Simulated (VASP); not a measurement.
# YbTl3 (Pm-3m) in VASP: a series of runs

YbTl3 is run at these levels: r2SCAN; tasks: single point, relaxation of cell and atoms.

Program: VASP 6.6.1. These are calculated values, not measurements. Logs are shortened: lines on timing, memory, paths and dates and some standing lists are left out, and cuts for length are marked.

### Step 1. The cell of the first run

The structure is cubic, space group Pm-3m (No. 221). The conventional cell has a = 4.766 Å, b = 4.766 Å, c = 4.766 Å, α = 90.00°, β = 90.00°, γ = 90.00°. Yb (site symmetry m-3m) has 12 Tl at 3.37 Å within 4.4 Å. Tl (site symmetry 4/mmm) has 4 Yb at 3.37 Å and 8 Tl at 3.37 Å within 4.4 Å.

### Step 2. Single point, r2SCAN

File POSCAR:

```
YbTl3
1.0
    4.7663184668      0.0000000000      0.0000000000
    0.0000000000      4.7663184668      0.0000000000
    0.0000000000      0.0000000000      4.7663184668
Yb Tl
1 3
Direct
    0.0000000000      0.0000000000      0.0000000000
    0.0000000000      0.5000000000      0.5000000000
    0.5000000000      0.0000000000      0.5000000000
    0.5000000000      0.5000000000      0.0000000000
```

File INCAR.step1:

```
  PREC = Accurate
  ENCUT = 520
  ISMEAR = -1
  SIGMA = 0.05
  LREAL = False
  LASPH = True
  NELM = 100
  NBANDS = 40
  GGA = PE
  ALGO = Normal
  EDIFF = 1E-4
  LWAVE = True
  LCHARG = False
```

File INCAR.step2:

```
  PREC = Accurate
  ENCUT = 520
  EDIFF = 1E-6
  ISMEAR = -1
  SIGMA = 0.05
  LREAL = False
  LASPH = True
  NELM = 100
  ALGO = Normal
  ISIF = 2
  LWAVE = False
  LCHARG = False
  METAGGA = R2SCAN
  LMIXTAU = True
  NBANDS = 40
  ISTART = 1
```

File KPOINTS:

```
Automatic mesh
0
Gamma
  7 7 7
```

Potentials or basis: VASP PAW PBE potentials, release 64 (Yb, Tl_d).

Command:

```bash
$ cat potpaw_PBE.64/Yb/POTCAR potpaw_PBE.64/Tl_d/POTCAR > POTCAR
$ cp INCAR.step1 INCAR
$ mpirun -np 1 vasp_std > vasp.out
$ cp INCAR.step2 INCAR
$ mpirun -np 1 vasp_std > vasp.out
```

OUTCAR:

```text
PREC = Accurate
   ENCUT = 520
   EDIFF = 1E-6
   ISMEAR = -1
   LREAL = False
   LASPH = True
   NELM = 100
   ISIF = 2
   METAGGA = R2SCAN
   ISTART = 1

 ion  position               nearest neighbor table
   1  0.000  0.000  0.000-   2 3.37   3 3.37   4 3.37   2 3.37   3 3.37   2 3.37   4 3.37   2 3.37
                             3 3.37   4 3.37   3 3.37   4 3.37
   2  0.000  0.500  0.500-   1 3.37   3 3.37   4 3.37   1 3.37   4 3.37   1 3.37   3 3.37   1 3.37
                             3 3.37   4 3.37   4 3.37   3 3.37
   3  0.500  0.000  0.500-   1 3.37   2 3.37   4 3.37   1 3.37   4 3.37   2 3.37   4 3.37   4 3.37
                             1 3.37   2 3.37   1 3.37   2 3.37
   4  0.500  0.500  0.000-   1 3.37   2 3.37   3 3.37   2 3.37   3 3.37   1 3.37   3 3.37   3 3.37
                             1 3.37   2 3.37   2 3.37   1 3.37

  LATTYP: Found a simple cubic cell.
 ALAT       =     4.7663184668

  Lattice vectors:

 A1 = (   4.7663184668,   0.0000000000,   0.0000000000)
 A2 = (   0.0000000000,   4.7663184668,   0.0000000000)
 A3 = (   0.0000000000,   0.0000000000,   4.7663184668)

Analysis of symmetry for initial positions (statically):
=====================================================================
 Subroutine PRICEL returns:
 Original cell was already a primitive cell.

 Routine SETGRP: Setting up the symmetry group for a
 simple cubic supercell.

 Subroutine GETGRP returns: Found 48 space group operations
 (whereof 48 operations were pure point group operations)
 out of a pool of 48 trial point group operations.

The static configuration has the point symmetry O_h .

Analysis of symmetry for dynamics (positions and initial velocities):
=====================================================================
 Subroutine PRICEL returns:
 Original cell was already a primitive cell.

 Routine SETGRP: Setting up the symmetry group for a
 simple cubic supercell.

 Subroutine GETGRP returns: Found 48 space group operations
 (whereof 48 operations were pure point group operations)
 out of a pool of 48 trial point group operations.

The dynamic configuration has the point symmetry O_h .

 Subroutine INISYM returns: Found 48 space group operations
 (whereof 48 operations are pure point group operations),
 and found     1 'primitive' translations

----------------------------------------------------------------------------------------

                                     Primitive cell

  volume of cell :     108.2802

  direct lattice vectors                    reciprocal lattice vectors
     4.766318467  0.000000000  0.000000000     0.209805536  0.000000000  0.000000000
     0.000000000  4.766318467  0.000000000     0.000000000  0.209805536  0.000000000
     0.000000000  0.000000000  4.766318467     0.000000000  0.000000000  0.209805536

  length of vectors
     4.766318467  4.766318467  4.766318467     0.209805536  0.209805536  0.209805536

  position of ions in fractional coordinates (direct lattice)
     0.000000000  0.000000000  0.000000000
     0.000000000  0.500000000  0.500000000
     0.500000000  0.000000000  0.500000000
     0.500000000  0.500000000  0.000000000

  ion indices of the primitive-cell ions
   primitive index   ion index
                 1           1
                 2           2
                 3           3
                 4           4

----------------------------------------------------------------------------------------

 KPOINTS: Automatic mesh

Automatic generation of k-mesh.
 Grid dimensions read from file:
 generate k-points for:    7    7    7

 Generating k-lattice:

  Cartesian coordinates                     Fractional coordinates (reciprocal lattice)
     0.029972219  0.000000000  0.000000000     0.142857143  0.000000000  0.000000000
     0.000000000  0.029972219  0.000000000     0.000000000  0.142857143  0.000000000
     0.000000000  0.000000000  0.029972219     0.000000000  0.000000000  0.142857143

  Length of vectors
     0.029972219  0.029972219  0.029972219

  Shift w.r.t. Gamma in fractional coordinates (k-lattice)
     0.000000000  0.000000000  0.000000000

 Subroutine IBZKPT returns following result:
 ===========================================

 Found     20 irreducible k-points:

 Following reciprocal coordinates:
            Coordinates               Weight
  0.000000  0.000000  0.000000      1.000000
  0.142857  0.000000  0.000000      6.000000
  0.285714  0.000000  0.000000      6.000000
  0.428571  0.000000  0.000000      6.000000
  0.142857  0.142857  0.000000     12.000000
  0.285714  0.142857  0.000000     24.000000
[... 12 lines left out ...]
  0.428571  0.428571  0.285714     24.000000
  0.428571  0.428571  0.428571      8.000000
   k-points           NKPTS =     20   k-points in BZ     NKDIM =     20   number of bands    NBANDS=     40
   number of dos      NEDOS =    301   number of ions     NIONS =      4
   total plane-waves  NPLWV =  46656
   dimension x,y,z NGX =    36 NGY =   36 NGZ =   36
   dimension x,y,z NGXF=    72 NGYF=   72 NGZF=   72
   ions per type =               1   3
   NGX,Y,Z   is equivalent  to a cutoff of  12.56, 12.56, 12.56 a.u.
   NGXF,Y,Z  is equivalent  to a cutoff of  25.11, 25.11, 25.11 a.u.
 SYSTEM =  unknown system
   PREC   = accura    normal or accurate (medium, high low for compatibility)
   ISTART =      1    job   : 0-new  1-cont  2-samecut
   ICHARG =      0    charge: 1-file 2-atom 10-const
   ISPIN  =      1    spin polarized calculation?
   LNONCOLLINEAR =      F non collinear calculations
   LSORBIT =      F    spin-orbit coupling
   LASPH  =      T    aspherical Exc in radial PAW
   ENCUT  =  520.0 eV  38.22 Ry    6.18 a.u.   8.86  8.86  8.86*2*pi/ulx,y,z
   NELM   =    100;   NELMIN=  2; NELMDL=  0     # of ELM steps
   EDIFF  = 0.1E-05   stopping-criterion for ELM
   LREAL  =      F    real-space projection
   EDIFFG = 0.1E-04   stopping-criterion for IOM
   NSW    =      0    number of steps for IOM
   IBRION =     -1    ionic relax: 0-MD 1-quasi-New 2-CG
   NFREE  =      0    steps in history (QN), initial steepest desc. (CG)
   ISIF   =      2    stress and relaxation
   ISYM   =      2    0-nonsym 1-usesym 2-fastsym
   POTIM  = 0.5000    time-step for ionic-motion
   TEBEG  =    0.0;   TEEND  =   0.0 temperature during run
   PSTRESS=    0.0 pullay stress
   NELECT =      63.0000    total number of electrons
   NUPDOWN=      -1.0000    fix difference up-down
   EMIN   =  10.00;   EMAX   =-10.00  energy-range for DOS
   EFERMI =   0.00;   METHOD = LEGACY
   ISMEAR =    -1;   SIGMA  =   0.05  broadening in eV -4-tet -1-fermi 0-gaus
   EFERMI_NEDOS =   21; number of points for ismear=-14 and -15
   IALGO  =     38    algorithm
   IMIX   =      4    mixing-type and parameters
     AMIX     =   0.40;   BMIX     =  1.00
     AMIX_MAG =   1.60;   BMIX_MAG =  1.00
  volume/ion in A,a.u.               =      27.07       182.68
  Fermi-wavevector in a.u.,A,eV,Ry     =   1.366696  2.582681 25.413754  1.867858
  Thomas-Fermi vector in A             =   2.492814
   LORBIT       =      0    0 simple, 1 ext, 2 COOP (PROOUT), +10 PAW based schemes
   METAGGA = R2SCAN    functional components
   LHFCALC =     F    Hartree Fock is set to
   AEXX    =    0.0000 exact exchange contribution
   IVDW    =     0    specifies the selected vdW correction
   LEPSILON=     F    determine dielectric tensor
   LRPA    =     F    only Hartree local field effects (RPA)
 non-spin polarized calculation
  energy-cutoff  :      520.00
  volume of cell :      108.28
 maximum number of plane-waves:      2945
 NGX is ok and might be reduce to    36
   NGX = 17   NGY = 17   NGZ = 17

 number of electron      63.0000037 magnetization

 Free energy of the ion-electron system (eV)
  ---------------------------------------------------
  ext. energy  EPLUGINS =         0.00000000
  ---------------------------------------------------
  free energy    TOTEN  =      -196.22409702 eV

  energy without entropy =     -196.20048733  energy(sigma->0) =     -196.21229217

 E-fermi :   5.9432     XC(G=0): -11.3224

 val. band max:        5.8981055696   @ k =   0.4286   0.1429   0.1429
 cond. band min:       6.0912337363   @ k =   0.4286   0.2857   0.2857
 fundamental gap:      0.1931281667
 Fermi energy:         5.9431663721

 k-point     1 :       0.0000    0.0000    0.0000
  band No.  band energies     occupation
      1     -47.4171      2.00000
      2     -19.1551      2.00000
      3     -19.1551      2.00000
      4     -19.1551      2.00000
      5      -6.4989      2.00000
      6      -6.4912      2.00000
[... 32 lines left out ...]
     39      10.1959      0.00000
     40      10.1959      0.00000

 k-point     2 :       0.1429    0.0000    0.0000
  band No.  band energies     occupation
      1     -47.4170      2.00000
      2     -19.1586      2.00000
      3     -19.1552      2.00000
      4     -19.1552      2.00000
      5      -6.4807      2.00000
      6      -6.4651      2.00000
[... 32 lines left out ...]
     39      11.2594      0.00000
     40      11.2594      0.00000

 k-point     3 :       0.2857    0.0000    0.0000
  band No.  band energies     occupation
      1     -47.4170      2.00000
      2     -19.1665      2.00000
      3     -19.1556      2.00000
      4     -19.1556      2.00000
      5      -6.4553      2.00000
      6      -6.3769      2.00000
[... 32 lines left out ...]
     39      11.5161      0.00000
     40      11.5169      0.00000

 k-point     4 :       0.4286    0.0000    0.0000
  band No.  band energies     occupation
      1     -47.4169      2.00000
      2     -19.1728      2.00000
      3     -19.1559      2.00000
      4     -19.1559      2.00000
      5      -6.4325      2.00000
      6      -6.2868      2.00000
[... 32 lines left out ...]
     39      11.0297      0.00000
     40      11.0297      0.00000
[... 600 lines left out ...]
     39      11.7048      0.00000
     40      12.3253      0.00000

 k-point    19 :       0.4286    0.4286    0.2857
  band No.  band energies     occupation
      1     -47.4168      2.00000
      2     -19.1675      2.00000
      3     -19.1670      2.00000
      4     -19.1625      2.00000
      5      -6.3388      2.00000
      6      -6.2917      2.00000
[... 32 lines left out ...]
     39      11.4548      0.00000
     40      12.6334      0.00000

 k-point    20 :       0.4286    0.4286    0.4286
  band No.  band energies     occupation
      1     -47.4167      2.00000
      2     -19.1664      2.00000
      3     -19.1658      2.00000
      4     -19.1658      2.00000
      5      -6.3595      2.00000
      6      -6.3442      2.00000
[... 32 lines left out ...]
     39      11.4744      0.00000
     40      14.3043      0.00000

------------------------ aborting loop because EDIFF is reached ----------------------------------------

  FORCE on cell =-STRESS in cart. coord.  units (eV):
  Direction    XX          YY          ZZ          XY          YZ          ZX
  --------------------------------------------------------------------------------------
  -------------------------------------------------------------------------------------
  Total        0.0397582      0.0397582      0.0397582      0.0000000     -0.0000000      0.0000000
  in kB        0.5882856      0.5882856      0.5882856      0.0000000     -0.0000000      0.0000000
  external PRESSURE =       0.5882856 kB  Pullay stress =       0.0000000 kB

 VOLUME and BASIS-vectors are now :
 -----------------------------------------------------------------------------
  energy-cutoff  :      520.00
  volume of cell :      108.28
      direct lattice vectors                 reciprocal lattice vectors
     4.766318467  0.000000000  0.000000000     0.209805536  0.000000000  0.000000000
     0.000000000  4.766318467  0.000000000     0.000000000  0.209805536  0.000000000
     0.000000000  0.000000000  4.766318467     0.000000000  0.000000000  0.209805536

 POSITION                                       TOTAL-FORCE (eV/Angst)
 -----------------------------------------------------------------------------------
      0.00000      0.00000      0.00000         0.000000      0.000000      0.000000
      0.00000      2.38316      2.38316         0.000000      0.000000      0.000000
      2.38316      0.00000      2.38316         0.000000      0.000000      0.000000
      2.38316      2.38316      0.00000         0.000000      0.000000      0.000000
 -----------------------------------------------------------------------------------
    total drift:                                0.000000      0.000000      0.000000

  FREE ENERGIE OF THE ION-ELECTRON SYSTEM (eV)
  ---------------------------------------------------
  free  energy   TOTEN  =      -196.2240970171 eV

  energy  without entropy=     -196.2004873298  energy(sigma->0) =     -196.21229217
```

Wall time 7.3 min (1 thread of Intel Xeon 6975P-C (Granite Rapids), shared host); peak memory 0.28 GiB.

What came out:

- Free energy: -196.2241 eV
- Pressure: 0.1 GPa

Caveat: the PAW data sets were made with another functional, which shifts forces and pressure a little; spin-orbit coupling is left out, which moves the levels of the heavy elements; without U or exact exchange the f levels are misplaced, which can shift volumes.

### Step 3. Relaxation of cell and atoms, r2SCAN

This run uses another cell than the first one, of 24.54 Å³/atom, 0.907 times its volume.

File POSCAR:

```
YbTl3
1.0
    4.6130000000      0.0000000000      0.0000000000
    0.0000000000      4.6130000000      0.0000000000
    0.0000000000      0.0000000000      4.6130000000
Yb Tl
1 3
Direct
    0.0000000000      0.0000000000      0.0000000000
    0.0000000000      0.5000000000      0.5000000000
    0.5000000000      0.0000000000      0.5000000000
    0.5000000000      0.5000000000      0.0000000000
```

File INCAR.step1:

```
SYSTEM = YbTl3
ALGO = Normal ; EDIFF = 1E-4
ENCUT = 600 ; GGA = PE
ISMEAR = -1 ; LASPH = .TRUE.
LCHARG = .FALSE. ; LREAL = .FALSE.
LWAVE = .TRUE. ; NELM = 100
PREC = Accurate ; SIGMA = 0.05
```

File INCAR.step2:

```
SYSTEM = YbTl3
ALGO = Normal ; EDIFF = 1E-7
EDIFFG = -0.005 ; ENCUT = 600
IBRION = 2 ; ISIF = 3
ISMEAR = -1 ; ISTART = 1
LASPH = .TRUE. ; LCHARG = .FALSE.
LMIXTAU = .TRUE. ; LREAL = .FALSE.
LWAVE = .FALSE. ; METAGGA = R2SCAN
NELM = 100 ; NSW = 100
PREC = Accurate ; SIGMA = 0.05
```

File KPOINTS:

```
k-points
0
G
  7 7 7
  0 0 0
```

Potentials or basis: VASP PAW PBE potentials, release 64 (Yb, Tl_d).

Command:

```bash
$ cat potpaw_PBE.64/Yb/POTCAR potpaw_PBE.64/Tl_d/POTCAR > POTCAR
$ cp INCAR.step1 INCAR
$ mpirun -np 1 vasp_std > vasp.out
$ cp INCAR.step2 INCAR
$ mpirun -np 1 vasp_std > vasp.out
```

It took 36 min on 1 thread of Intel Xeon 6975P-C (Granite Rapids), shared host; peak memory 0.35 GiB.

It converged, with:

* Free energy: -196.2213 eV
* Relaxed volume: 27.01 Å³/atom
* Relaxed cell: a = 4.763 Å, b = 4.763 Å, c = 4.763 Å, α = 90.00°, β = 90.00°, γ = 90.00°
* Space group after relaxing (to 0.05 Å): Pm-3m (No. 221)
* Energy gained by relaxing: 36.9 meV/atom
* Ionic steps: 3
* Pressure after relaxing: 0.0 GPa

Step by step:
| step | energy change (eV) | largest force (eV/Å) | pressure (GPa) | volume (Å³) |
| --- | --- | --- | --- | --- |
| 1 | 0.0000 | 0.0000 | 5.21 | 98.16 |
| 2 | -0.1438 | 0.0000 | -0.72 | 109.95 |
| 3 | -0.1477 | 0.0000 | 0.00 | 108.04 |

Final structure:
```
CELL_PARAMETERS angstrom
4.76286 0.00000 0.00000
0.00000 4.76286 0.00000
0.00000 0.00000 4.76286
ATOMIC_POSITIONS crystal
Yb 0.00000 0.00000 0.00000
Tl 0.00000 0.50000 0.50000
Tl 0.50000 0.00000 0.50000
Tl 0.50000 0.50000 0.00000
```

Levels at points of the mesh, in eV from the Fermi level:
```tsv
k point	band 29	band 30	band 31	band 32	band 33	band 34	band 35	band 36
(0.00, 0.00, 0.00)	-0.40	-0.29	-0.29	-0.29	3.31	3.86	3.86	3.86
```

Caveat: the PAW data sets were made with another functional, which shifts forces and pressure a little; spin-orbit coupling is left out, which moves the levels of the heavy elements; the volume moved by +10 % from the deposited cell, more than functionals usually miss; without U or exact exchange the f levels are misplaced, which can shift volumes.
